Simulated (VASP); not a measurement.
# BaCd3Se4 in VASP: single point with PBE

Aim: the single point of BaCd3Se4 with PBE.

Program: VASP 6.6.1. These are calculated values, not measurements. Logs are shortened: lines on timing, memory, paths and dates and some standing lists are left out, and cuts for length are marked.

**1. The cell of the first run**

The typed cell holds 8 atoms: a = 4.309 Å, b = 4.487 Å, c = 13.177 Å, α = 90.00°, β = 99.48°, γ = 90.00°.

**2. Single point, PBE**

INCAR

```
SYSTEM = BaCd3Se4
PREC = Accurate ; ENCUT = 520
EDIFF = 1E-6 ; ISMEAR = 0
SIGMA = 0.1 ; LREAL = .False.
LASPH = .True. ; NELM = 100
ALGO = Normal ; ISIF = 2
LWAVE = .False. ; LCHARG = .True.
GGA = PE ; LELF = .True.
LVHAR = .True. ; NBANDS = 45
```

KPOINTS

```
Automatic mesh
0
Gamma
  4 4 1
  0 0 0
```

POSCAR

```
BaCd3Se4
1.0
    4.2925671791     -0.0019381326     -0.3716289860
    0.0018956862      4.4865102771      0.0024179959
   -1.0402037497     -0.0069818831     13.1363390770
Ba Cd Se
1 3 4
Direct
    0.2323823333      1.0000010908      0.0271698748
    0.5887739750      0.5000462551      0.7384480401
    0.9700988136      0.9999651280      0.5019481699
    0.3514096703      0.5000071550      0.2662473683
    1.0247664706      0.4999863574      0.6113149865
    0.4060706104      0.9999703098      0.3749094107
   -0.2160928269      0.4999755158      0.1310956339
    0.6425909538      1.0000481881      0.8488665157
```

Potentials or basis: VASP PAW PBE potentials, release 64 (Ba_sv, Cd, Se).

On the command line:

```sh
cat potpaw_PBE.64/Ba_sv/POTCAR potpaw_PBE.64/Cd/POTCAR potpaw_PBE.64/Se/POTCAR > POTCAR
mpirun -np 1 vasp_std > vasp.out
```

OUTCAR:

```text
SYSTEM = BaCd3Se4
   PREC = Accurate
   ENCUT = 520
   EDIFF = 1E-6
   ISMEAR = 0
   LREAL = .False.
   LASPH = .True.
   NELM = 100
   ISIF = 2
   GGA = PE

 ion  position               nearest neighbor table
   1  0.232  0.000  0.027-   8 3.16   8 3.16   7 3.39   7 3.39   7 3.39   7 3.39   4 3.83   4 3.83

   2  0.589  0.500  0.738-   8 2.66   8 2.66   5 2.72   5 2.72
   3  0.970  1.000  0.502-   5 2.66   5 2.66   6 2.71   6 2.71
   4  0.351  0.500  0.266-   6 2.65   6 2.65   7 2.78   7 2.78   1 3.83   1 3.83
   5  0.025  0.500  0.611-   3 2.66   3 2.66   2 2.72   2 2.72
   6  0.406  1.000  0.375-   4 2.65   4 2.65   3 2.71   3 2.71
   7  0.784  0.500  0.131-   4 2.78   4 2.78   1 3.39   1 3.39   1 3.39   1 3.39
   8  0.643  0.000  0.849-   2 2.66   2 2.66   1 3.16   1 3.16

  LATTYP: Found a triclinic cell.
 ALAT       =     4.3086244727
 B/A-ratio  =     3.0572491539
 C/A-ratio  =     1.0412862290
 COS(alpha) =     0.0000505809
 COS(beta)  =     0.0000753563
 COS(gamma) =     0.1624030443

  Lattice vectors:

 A1 = (   4.2925671791,  -0.0019381326,  -0.3716289860)
 A2 = (   3.2523634294,  -0.0089200157,  12.7647100910)
 A3 = (  -0.0018956862,  -4.4865102771,  -0.0024179959)

Analysis of symmetry for initial positions (statically):
=====================================================================
 Subroutine PRICEL returns:
 Original cell was already a primitive cell.

 Routine SETGRP: Setting up the symmetry group for a
 triclinic supercell.

 Subroutine GETGRP returns: Found  1 space group operations
 (whereof  1 operations were pure point group operations)
 out of a pool of  2 trial point group operations.

The static configuration has the point symmetry C_1 .

Analysis of symmetry for dynamics (positions and initial velocities):
=====================================================================
 Subroutine PRICEL returns:
 Original cell was already a primitive cell.

 Routine SETGRP: Setting up the symmetry group for a
 triclinic supercell.

 Subroutine GETGRP returns: Found  1 space group operations
 (whereof  1 operations were pure point group operations)
 out of a pool of  2 trial point group operations.

The dynamic configuration has the point symmetry C_1 .

 Subroutine INISYM returns: Found  1 space group operations
 (whereof  1 operations are pure point group operations),
 and found     1 'primitive' translations

----------------------------------------------------------------------------------------

                                     Primitive cell

  volume of cell :     251.2539

  direct lattice vectors                    reciprocal lattice vectors
     4.292567179 -0.001938133 -0.371628986     0.234568850 -0.000109123  0.018574325
     0.001895686  4.486510277  0.002417996     0.000111659  0.222890269  0.000127307
    -1.040203750 -0.006981883 13.136339077     0.006635967 -0.000044114  0.076650157

  length of vectors
     4.308624473  4.486511329 13.177460944     0.235303130  0.222890333  0.076936887

  position of ions in fractional coordinates (direct lattice)
     0.232382333  0.000001091  0.027169875
     0.588773975  0.500046255  0.738448040
     0.970098814  0.999965128  0.501948170
     0.351409670  0.500007155  0.266247368
     0.024766471  0.499986357  0.611314986
     0.406070610  0.999970310  0.374909411
     0.783907173  0.499975516  0.131095634
     0.642590954  0.000048188  0.848866516

  ion indices of the primitive-cell ions
   primitive index   ion index
                 1           1
                 2           2
                 3           3
                 4           4
                 5           5
                 6           6
                 7           7
                 8           8

----------------------------------------------------------------------------------------

 KPOINTS: Automatic mesh

Automatic generation of k-mesh.
 Grid dimensions read from file:
 generate k-points for:    4    4    1

 Generating k-lattice:

  Cartesian coordinates                     Fractional coordinates (reciprocal lattice)
     0.058642212 -0.000027281  0.004643581     0.250000000  0.000000000  0.000000000
     0.000027915  0.055722567  0.000031827     0.000000000  0.250000000  0.000000000
     0.006635967 -0.000044114  0.076650157     0.000000000 -0.000000000  1.000000000

  Length of vectors
     0.058825782  0.055722583  0.076936887

  Shift w.r.t. Gamma in fractional coordinates (k-lattice)
     0.000000000  0.000000000  0.000000000

 Subroutine IBZKPT returns following result:
 ===========================================

 Found     10 irreducible k-points:

 Following reciprocal coordinates:
            Coordinates               Weight
  0.000000  0.000000  0.000000      1.000000
  0.250000  0.000000 -0.000000      2.000000
  0.500000  0.000000 -0.000000      1.000000
 -0.000000  0.250000  0.000000      2.000000
  0.250000  0.250000 -0.000000      2.000000
  0.500000  0.250000  0.000000      2.000000
 -0.250000  0.250000  0.000000      2.000000
 -0.000000  0.500000  0.000000      1.000000
  0.250000  0.500000 -0.000000      2.000000
  0.500000  0.500000 -0.000000      1.000000
   k-points           NKPTS =     10   k-points in BZ     NKDIM =     10   number of bands    NBANDS=     45
   number of dos      NEDOS =    301   number of ions     NIONS =      8
   total plane-waves  NPLWV = 112896
   dimension x,y,z NGX =    32 NGY =   36 NGZ =   98
   dimension x,y,z NGXF=    64 NGYF=   72 NGZF=  196
   ions per type =               1   3   4
   NGX,Y,Z   is equivalent  to a cutoff of  12.35, 13.34, 12.36 a.u.
   NGXF,Y,Z  is equivalent  to a cutoff of  24.69, 26.68, 24.73 a.u.
 SYSTEM =  BaCd3Se4
   PREC   = accura    normal or accurate (medium, high low for compatibility)
   ISTART =      0    job   : 0-new  1-cont  2-samecut
   ICHARG =      2    charge: 1-file 2-atom 10-const
   ISPIN  =      1    spin polarized calculation?
   LNONCOLLINEAR =      F non collinear calculations
   LSORBIT =      F    spin-orbit coupling
   LASPH  =      T    aspherical Exc in radial PAW
   ENCUT  =  520.0 eV  38.22 Ry    6.18 a.u.   8.01  8.34 24.50*2*pi/ulx,y,z
   NELM   =    100;   NELMIN=  2; NELMDL= -5     # of ELM steps
   EDIFF  = 0.1E-05   stopping-criterion for ELM
   LREAL  =      F    real-space projection
   EDIFFG = 0.1E-04   stopping-criterion for IOM
   NSW    =      0    number of steps for IOM
   IBRION =     -1    ionic relax: 0-MD 1-quasi-New 2-CG
   NFREE  =      0    steps in history (QN), initial steepest desc. (CG)
   ISIF   =      2    stress and relaxation
   ISYM   =      2    0-nonsym 1-usesym 2-fastsym
   POTIM  = 0.5000    time-step for ionic-motion
   TEBEG  =    0.0;   TEEND  =   0.0 temperature during run
   PSTRESS=    0.0 pullay stress
   NELECT =      70.0000    total number of electrons
   NUPDOWN=      -1.0000    fix difference up-down
   EMIN   =  10.00;   EMAX   =-10.00  energy-range for DOS
   EFERMI =   0.00;   METHOD = LEGACY
   ISMEAR =     0;   SIGMA  =   0.10  broadening in eV -4-tet -1-fermi 0-gaus
   EFERMI_NEDOS =   21; number of points for ismear=-14 and -15
   IALGO  =     38    algorithm
   IMIX   =      4    mixing-type and parameters
     AMIX     =   0.40;   BMIX     =  1.00
     AMIX_MAG =   1.60;   BMIX_MAG =  1.00
  volume/ion in A,a.u.               =      31.41       211.94
  Fermi-wavevector in a.u.,A,eV,Ry     =   1.069227  2.020546 15.554811  1.143246
  Thomas-Fermi vector in A             =   2.204900
   LORBIT       =      0    0 simple, 1 ext, 2 COOP (PROOUT), +10 PAW based schemes
   GGA     = PE    functional components
   LHFCALC =     F    Hartree Fock is set to
   AEXX    =    0.0000 exact exchange contribution
   IVDW    =     0    specifies the selected vdW correction
   LEPSILON=     F    determine dielectric tensor
   LRPA    =     F    only Hartree local field effects (RPA)
 non-spin polarized calculation
 Gauss-broadening in eV      SIGMA  =   0.10
  energy-cutoff  :      520.00
  volume of cell :      251.25
 maximum number of plane-waves:      6788
   NGX = 17   NGY = 17   NGZ = 49

 number of electron      70.0000005 magnetization

 Free energy of the ion-electron system (eV)
  ---------------------------------------------------
  ext. energy  EPLUGINS =         0.00000000
  ---------------------------------------------------
  free energy    TOTEN  =       -25.44883994 eV

  energy without entropy =      -25.44883987  energy(sigma->0) =      -25.44883990

 E-fermi :   1.3422     XC(G=0):  -8.5688

 val. band max:        1.0030485062   @ k =   0.0000   0.0000   0.0000
 cond. band min:       1.6809913288   @ k =   0.0000   0.0000   0.0000
 fundamental gap:      0.6779428226
 Fermi energy:         1.3421692848

 k-point     1 :       0.0000    0.0000    0.0000
  band No.  band energies     occupation
      1     -26.1989      2.00000
      2     -11.8988      2.00000
      3     -11.5331      2.00000
      4     -11.4448      2.00000
      5     -11.2257      2.00000
      6     -11.1161      2.00000
[... 37 lines left out ...]
     44       6.0071      0.00000
     45       6.0482      0.00000

 k-point     2 :       0.2500    0.0000   -0.0000
  band No.  band energies     occupation
      1     -26.1864      2.00000
      2     -11.8208      2.00000
      3     -11.6832      2.00000
      4     -11.4495      2.00000
      5     -11.4184      2.00000
      6     -11.0700      2.00000
[... 37 lines left out ...]
     44       6.4918      0.00000
     45       6.5825      0.00000

 k-point     3 :       0.5000    0.0000   -0.0000
  band No.  band energies     occupation
      1     -26.1737      2.00000
      2     -12.1157      2.00000
      3     -11.4584      2.00000
      4     -11.3916      2.00000
      5     -11.3491      2.00000
      6     -11.0243      2.00000
[... 325 lines left out ...]
     44       6.4624      0.00000
     45       6.8425      0.00000

 k-point    10 :       0.5000    0.5000   -0.0000
  band No.  band energies     occupation
      1     -26.1597      2.00000
      2     -11.7696      2.00000
      3     -11.6703      2.00000
      4     -11.3770      2.00000
      5     -11.2819      2.00000
      6     -10.9205      2.00000
[... 37 lines left out ...]
     44       7.0664      0.00000
     45       7.2445      0.00000

------------------------ aborting loop because EDIFF is reached ----------------------------------------

  FORCE on cell =-STRESS in cart. coord.  units (eV):
  Direction    XX          YY          ZZ          XY          YZ          ZX
  --------------------------------------------------------------------------------------
  -------------------------------------------------------------------------------------
  Total        0.5274434      0.5540144      0.5606786      0.0012546      0.0019505      0.0092102
  in kB        3.3633624      3.5327985      3.5752941      0.0080000      0.0124378      0.0587311
  external PRESSURE =       3.4904850 kB  Pullay stress =       0.0000000 kB

 VOLUME and BASIS-vectors are now :
 -----------------------------------------------------------------------------
  energy-cutoff  :      520.00
  volume of cell :      251.25
      direct lattice vectors                 reciprocal lattice vectors
     4.292567179 -0.001938133 -0.371628986     0.234568850 -0.000109123  0.018574325
     0.001895686  4.486510277  0.002417996     0.000111659  0.222890269  0.000127307
    -1.040203750 -0.006981883 13.136339077     0.006635967 -0.000044114  0.076650157

 POSITION                                       TOTAL-FORCE (eV/Angst)
 -----------------------------------------------------------------------------------
      0.96925     -0.00064      0.27055         0.003453     -0.000333      0.045087
      1.76016      2.23717      9.48291        -0.001760     -0.000178     -0.005632
      3.64398      4.48097      6.23566        -0.003314      0.000152     -0.011851
      1.23245      2.24075      3.36813         0.001178     -0.001052     -0.005216
     -0.52863      2.23888      8.02245         0.002748     -0.000082      0.010383
      1.35500      4.48297      4.77645         0.001881      0.001184      0.016375
      3.22956      2.24071      1.43200         0.001516      0.000205      0.007788
      1.87537     -0.00696     10.91219        -0.005702      0.000103     -0.056934
 -----------------------------------------------------------------------------------
    total drift:                               -0.000277     -0.000009     -0.001153

  FREE ENERGIE OF THE ION-ELECTRON SYSTEM (eV)
  ---------------------------------------------------
  free  energy   TOTEN  =       -25.4488399384 eV

  energy  without entropy=      -25.4488398654  energy(sigma->0) =      -25.44883990
```

Wall time 73 s (1 thread of Intel Xeon 6975P-C (Granite Rapids), shared host); peak memory 0.38 GiB.

Results:

```yaml
Free_energy: -25.4488 eV
Pressure: 0.3 GPa
Largest_force: 0.057 eV/Å
Band_gap_on_the_k_mesh: 0.68 eV, direct
```

Forces in eV/Å, atoms in the order of the input:
```
Ba   0.003  0.000  0.045
Cd  -0.002  0.000 -0.006
Cd  -0.003  0.000 -0.012
Cd   0.001 -0.001 -0.005
Se   0.003  0.000  0.010
Se   0.002  0.001  0.016
Se   0.002  0.000  0.008
Se  -0.006  0.000 -0.057
```

Levels at points of the mesh, in eV from the valence-band top:
| k point | band 32 | band 33 | band 34 | band 35 | band 36 | band 37 | band 38 | band 39 |
| --- | --- | --- | --- | --- | --- | --- | --- | --- |
| (0.00, 0.00, 0.00) | -0.74 | -0.39 | -0.31 | 0.00 | 0.68 | 1.75 | 2.66 | 2.94 |
| (0.50, 0.00, 0.00) | -0.95 | -0.80 | -0.68 | -0.56 | 1.56 | 2.56 | 2.80 | 3.43 |
| (0.00, 0.50, 0.00) | -0.92 | -0.72 | -0.59 | -0.13 | 2.19 | 2.36 | 2.64 | 3.52 |
| (0.50, 0.50, 0.00) | -1.75 | -1.57 | -1.17 | -1.01 | 2.95 | 3.23 | 3.29 | 3.49 |

Caveat: the k points lie up to 0.48 Å⁻¹ apart; spin-orbit coupling is left out, which moves the levels of the heavy elements.
